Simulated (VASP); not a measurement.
# YHg in VASP: reference runs

Reference runs on YHg: the cell as given.

Program: VASP 6.6.1. These are calculated values, not measurements. Logs are shortened: lines on timing, memory, paths and dates and some standing lists are left out, and cuts for length are marked.

**1. The cell of the first run**

The cell holds a slab with vacuum, 10 atoms: a = 3.682 Å, b = 5.207 Å, c = 25.414 Å, α = 90.00°, β = 90.00°, γ = 90.00°.

**2. Single point, PBE (the (1 1 0) slab of YHg, cut from the database cell, not relaxed)**

Input file INCAR:

```
PREC = Accurate
ENCUT = 520
EDIFF = 1E-7
ISMEAR = -1
SIGMA = 0.05
LREAL = False
LASPH = True
NELM = 100
ALGO = Normal
ISIF = 2
LWAVE = False
LCHARG = False
LDIPOL = True
IDIPOL = 3
DIPOL = 0.5 0.5 0.500
GGA = PE
NBANDS = 68
```

Input file KPOINTS:

```
regular mesh
0
Gamma
  7 5 1
```

Input file POSCAR:

```
YHg
1.0
    3.6820000000      0.0000000000      0.0000000000
    0.0000000000      5.2071343367      0.0000000000
    0.0000000000      0.0000000000     25.4142686733
Y Hg
5 5
Direct
    0.5000000000      0.0000000000      0.2951098100
    0.5000000000      0.5000000000      0.3975549050
    0.5000000000      0.0000000000      0.5000000000
    0.5000000000      0.5000000000      0.6024450950
    0.5000000000      0.0000000000      0.7048901900
    0.0000000000      0.5000000000      0.2951098100
    0.0000000000      0.0000000000      0.3975549050
    0.0000000000      0.5000000000      0.5000000000
    0.0000000000      0.0000000000      0.6024450950
    0.0000000000      0.5000000000      0.7048901900
```

Potentials or basis: VASP PAW PBE potentials, release 64 (Y_sv, Hg).

Started as:

```sh
$ cat potpaw_PBE.64/Y_sv/POTCAR potpaw_PBE.64/Hg/POTCAR > POTCAR
$ mpirun -np 1 vasp_std > vasp.out
```

OUTCAR:

```text
PREC = Accurate
   ENCUT = 520
   EDIFF = 1E-7
   ISMEAR = -1
   LREAL = False
   LASPH = True
   NELM = 100
   ISIF = 2
   GGA = PE

 ion  position               nearest neighbor table
   1  0.500  0.000  0.295-   6 3.19   6 3.19   6 3.19   6 3.19   7 3.19   7 3.19   2 3.68   2 3.68

   2  0.500  0.500  0.398-   7 3.19   7 3.19   7 3.19   7 3.19   6 3.19   8 3.19   8 3.19   6 3.19
                             1 3.68   1 3.68   3 3.68   3 3.68
   3  0.500  0.000  0.500-   8 3.19   8 3.19   8 3.19   8 3.19   7 3.19   9 3.19   9 3.19   7 3.19
                             2 3.68   2 3.68   4 3.68   4 3.68
   4  0.500  0.500  0.602-   9 3.19   9 3.19   9 3.19   9 3.19   8 3.19  10 3.19  10 3.19   8 3.19
                             3 3.68   3 3.68   5 3.68   5 3.68
   5  0.500  0.000  0.705-  10 3.19  10 3.19  10 3.19  10 3.19   9 3.19   9 3.19   4 3.68   4 3.68

   6  0.000  0.500  0.295-   1 3.19   1 3.19   1 3.19   1 3.19   2 3.19   2 3.19   7 3.68   7 3.68

   7  0.000  0.000  0.398-   2 3.19   2 3.19   2 3.19   2 3.19   1 3.19   3 3.19   3 3.19   1 3.19
                             8 3.68   6 3.68   6 3.68   8 3.68
   8  0.000  0.500  0.500-   3 3.19   3 3.19   3 3.19   3 3.19   2 3.19   4 3.19   4 3.19   2 3.19
                             9 3.68   7 3.68   7 3.68   9 3.68
   9  0.000  0.000  0.602-   4 3.19   4 3.19   4 3.19   4 3.19   3 3.19   5 3.19   5 3.19   3 3.19
                            10 3.68   8 3.68   8 3.68  10 3.68
  10  0.000  0.500  0.705-   5 3.19   5 3.19   5 3.19   5 3.19   4 3.19   4 3.19   9 3.68   9 3.68

  LATTYP: Found a simple orthorhombic cell.
 ALAT       =     3.6820000000
 B/A-ratio  =     1.4142135624
 C/A-ratio  =     6.9023000199

  Lattice vectors:

 A1 = (   3.6820000000,   0.0000000000,   0.0000000000)
 A2 = (   0.0000000000,   5.2071343367,   0.0000000000)
 A3 = (   0.0000000000,   0.0000000000,  25.4142686733)

Analysis of symmetry for initial positions (statically):
=====================================================================
 Subroutine PRICEL returns:
 Original cell was already a primitive cell.

 Routine SETGRP: Setting up the symmetry group for a
 simple orthorhombic supercell.

 Subroutine GETGRP returns: Found  8 space group operations
 (whereof  8 operations were pure point group operations)
 out of a pool of  8 trial point group operations.

The static configuration has the point symmetry D_2h.

Analysis of symmetry for dynamics (positions and initial velocities):
=====================================================================
 Subroutine PRICEL returns:
 Original cell was already a primitive cell.

 Routine SETGRP: Setting up the symmetry group for a
 simple orthorhombic supercell.

 Subroutine GETGRP returns: Found  8 space group operations
 (whereof  8 operations were pure point group operations)
 out of a pool of  8 trial point group operations.

The dynamic configuration has the point symmetry D_2h.

 Subroutine INISYM returns: Found  8 space group operations
 (whereof  8 operations are pure point group operations),
 and found     1 'primitive' translations

----------------------------------------------------------------------------------------

                                     Primitive cell

  volume of cell :     487.2594

  direct lattice vectors                    reciprocal lattice vectors
     3.682000000  0.000000000  0.000000000     0.271591526  0.000000000  0.000000000
     0.000000000  5.207134337  0.000000000     0.000000000  0.192044210  0.000000000
     0.000000000  0.000000000 25.414268673     0.000000000  0.000000000  0.039347975

  length of vectors
     3.682000000  5.207134337 25.414268673     0.271591526  0.192044210  0.039347975

  position of ions in fractional coordinates (direct lattice)
     0.500000000  0.000000000  0.295109810
     0.500000000  0.500000000  0.397554905
     0.500000000  0.000000000  0.500000000
     0.500000000  0.500000000  0.602445095
     0.500000000  0.000000000  0.704890190
     0.000000000  0.500000000  0.295109810
     0.000000000  0.000000000  0.397554905
     0.000000000  0.500000000  0.500000000
     0.000000000  0.000000000  0.602445095
     0.000000000  0.500000000  0.704890190

  ion indices of the primitive-cell ions
   primitive index   ion index
                 1           1
                 2           2
                 3           3
                 4           4
                 5           5
                 6           6
                 7           7
                 8           8
                 9           9
                10          10

[... 24 lines left out ...]
 Found     12 irreducible k-points:

 Following reciprocal coordinates:
            Coordinates               Weight
  0.000000  0.000000  0.000000      1.000000
  0.142857  0.000000  0.000000      2.000000
  0.285714  0.000000  0.000000      2.000000
  0.428571  0.000000  0.000000      2.000000
  0.000000  0.200000  0.000000      2.000000
  0.142857  0.200000  0.000000      4.000000
  0.285714  0.200000  0.000000      4.000000
  0.428571  0.200000  0.000000      4.000000
  0.000000  0.400000  0.000000      2.000000
  0.142857  0.400000  0.000000      4.000000
  0.285714  0.400000  0.000000      4.000000
  0.428571  0.400000  0.000000      4.000000
   k-points           NKPTS =     12   k-points in BZ     NKDIM =     12   number of bands    NBANDS=     68
   number of dos      NEDOS =    301   number of ions     NIONS =     10
   total plane-waves  NPLWV = 215040
   dimension x,y,z NGX =    28 NGY =   40 NGZ =  192
   dimension x,y,z NGXF=    56 NGYF=   80 NGZF=  384
   ions per type =               5   5
   NGX,Y,Z   is equivalent  to a cutoff of  12.64, 12.77, 12.56 a.u.
   NGXF,Y,Z  is equivalent  to a cutoff of  25.28, 25.54, 25.12 a.u.
 SYSTEM =  unknown system
   PREC   = accura    normal or accurate (medium, high low for compatibility)
   ISTART =      0    job   : 0-new  1-cont  2-samecut
   ICHARG =      2    charge: 1-file 2-atom 10-const
   ISPIN  =      1    spin polarized calculation?
   LNONCOLLINEAR =      F non collinear calculations
   LSORBIT =      F    spin-orbit coupling
   LASPH  =      T    aspherical Exc in radial PAW
   ENCUT  =  520.0 eV  38.22 Ry    6.18 a.u.   6.85  9.68 47.25*2*pi/ulx,y,z
   NELM   =    100;   NELMIN=  2; NELMDL= -5     # of ELM steps
   EDIFF  = 0.1E-06   stopping-criterion for ELM
   LREAL  =      F    real-space projection
   EDIFFG = 0.1E-05   stopping-criterion for IOM
   NSW    =      0    number of steps for IOM
   IBRION =     -1    ionic relax: 0-MD 1-quasi-New 2-CG
   NFREE  =      0    steps in history (QN), initial steepest desc. (CG)
   ISIF   =      2    stress and relaxation
   ISYM   =      2    0-nonsym 1-usesym 2-fastsym
   POTIM  = 0.5000    time-step for ionic-motion
   TEBEG  =    0.0;   TEEND  =   0.0 temperature during run
   PSTRESS=    0.0 pullay stress
   NELECT =     115.0000    total number of electrons
   NUPDOWN=      -1.0000    fix difference up-down
   EMIN   =  10.00;   EMAX   =-10.00  energy-range for DOS
   EFERMI =   0.00;   METHOD = LEGACY
   ISMEAR =    -1;   SIGMA  =   0.05  broadening in eV -4-tet -1-fermi 0-gaus
   EFERMI_NEDOS =   21; number of points for ismear=-14 and -15
   IALGO  =     38    algorithm
   IMIX   =      4    mixing-type and parameters
     AMIX     =   0.40;   BMIX     =  1.00
     AMIX_MAG =   1.60;   BMIX_MAG =  1.00
  volume/ion in A,a.u.               =      48.73       328.82
  Fermi-wavevector in a.u.,A,eV,Ry     =   1.011705  1.911846 13.926212  1.023548
  Thomas-Fermi vector in A             =   2.144771
   LORBIT       =      0    0 simple, 1 ext, 2 COOP (PROOUT), +10 PAW based schemes
   GGA     = PE    functional components
   LHFCALC =     F    Hartree Fock is set to
   AEXX    =    0.0000 exact exchange contribution
   IVDW    =     0    specifies the selected vdW correction
   LEPSILON=     F    determine dielectric tensor
   LRPA    =     F    only Hartree local field effects (RPA)
 non-spin polarized calculation
  energy-cutoff  :      520.00
  volume of cell :      487.26
 maximum number of plane-waves:     13152
 NGX is ok and might be reduce to    28
   NGX = 13   NGY = 19   NGZ = 95

 dipolmoment           0.000000      0.000000     -0.000000 electrons x Angstroem

 number of electron     114.9999992 magnetization

 dipolmoment           0.000000      0.000000      0.000000 electrons x Angstroem

 Free energy of the ion-electron system (eV)
  ---------------------------------------------------
  ext. energy  EPLUGINS =         0.00000000
  ---------------------------------------------------
  free energy    TOTEN  =       -36.23245994 eV

  energy without entropy =      -36.15701118  energy(sigma->0) =      -36.19473556

 E-fermi :   0.3957     XC(G=0):  -6.1670

 val. band max:        0.3691035966   @ k =   0.2857   0.0000   0.0000
 cond. band min:       0.4148524138   @ k =   0.0000   0.4000   0.0000
 fundamental gap:      0.0457488172
 Fermi energy:         0.3956637010

 k-point     1 :       0.0000    0.0000    0.0000
  band No.  band energies     occupation
      1     -43.2195      2.00000
      2     -43.2195      2.00000
      3     -42.9077      2.00000
      4     -42.9066      2.00000
      5     -42.7794      2.00000
      6     -23.2652      2.00000
[... 841 lines left out ...]
     67       2.2110      0.00000
     68       2.6108      0.00000

------------------------ aborting loop because EDIFF is reached ----------------------------------------

 vacuum level on the upper side and lower side of the slab       (xc-potential included)        -0.169        -0.169

  FORCE on cell =-STRESS in cart. coord.  units (eV):
  Direction    XX          YY          ZZ          XY          YZ          ZX
  --------------------------------------------------------------------------------------
  -------------------------------------------------------------------------------------
  Total        0.5539506      0.1879582      1.9100531      0.0000000      0.0000000      0.0000000
  in kB        1.8214677      0.6180330      6.2805234      0.0000000      0.0000000      0.0000000
  external PRESSURE =       2.9066747 kB  Pullay stress =       0.0000000 kB

 VOLUME and BASIS-vectors are now :
 -----------------------------------------------------------------------------
  energy-cutoff  :      520.00
  volume of cell :      487.26
      direct lattice vectors                 reciprocal lattice vectors
     3.682000000  0.000000000  0.000000000     0.271591526  0.000000000  0.000000000
     0.000000000  5.207134337  0.000000000     0.000000000  0.192044210  0.000000000
     0.000000000  0.000000000 25.414268673     0.000000000  0.000000000  0.039347975

 POSITION                                       TOTAL-FORCE (eV/Angst)
 -----------------------------------------------------------------------------------
      1.84100      0.00000      7.50000         0.000000      0.000000     -0.080270
      1.84100      2.60357     10.10357         0.000000     -0.000000     -0.048716
      1.84100      0.00000     12.70713         0.000000      0.000000     -0.000000
      1.84100      2.60357     15.31070         0.000000      0.000000      0.048716
      1.84100      0.00000     17.91427         0.000000      0.000000      0.080270
      0.00000      2.60357      7.50000         0.000000      0.000000     -0.013711
      0.00000      0.00000     10.10357         0.000000      0.000000     -0.146452
      0.00000      2.60357     12.70713         0.000000      0.000000     -0.000000
      0.00000      0.00000     15.31070         0.000000      0.000000      0.146452
      0.00000      2.60357     17.91427         0.000000      0.000000      0.013711
 -----------------------------------------------------------------------------------
    total drift:                                0.000000     -0.000000      0.000000

  FREE ENERGIE OF THE ION-ELECTRON SYSTEM (eV)
  ---------------------------------------------------
  free  energy   TOTEN  =       -36.2324599411 eV

  energy  without entropy=      -36.1570111828  energy(sigma->0) =      -36.19473556

 vacuum level on the upper side and lower side of the slab         3.869         3.869
```

Run time: 11 min. Hardware: 1 thread of AMD EPYC 9R45 (Zen 5), shared host; peak memory 0.65 GiB.

Results:

* Free energy: -36.2325 eV
* Largest force: 0.146 eV/Å
* Band gap on the k mesh: none (metal or under the smearing width)

Forces in eV/Å, atoms in the order of the input:
```
Y    0.000  0.000 -0.080
Y    0.000  0.000 -0.049
Y    0.000  0.000  0.000
Y    0.000  0.000  0.049
Y    0.000  0.000  0.080
Hg   0.000  0.000 -0.014
Hg   0.000  0.000 -0.146
Hg   0.000  0.000  0.000
Hg   0.000  0.000  0.146
Hg   0.000  0.000  0.014
```

Spin-orbit coupling is left out, which matters for the levels of Hg.
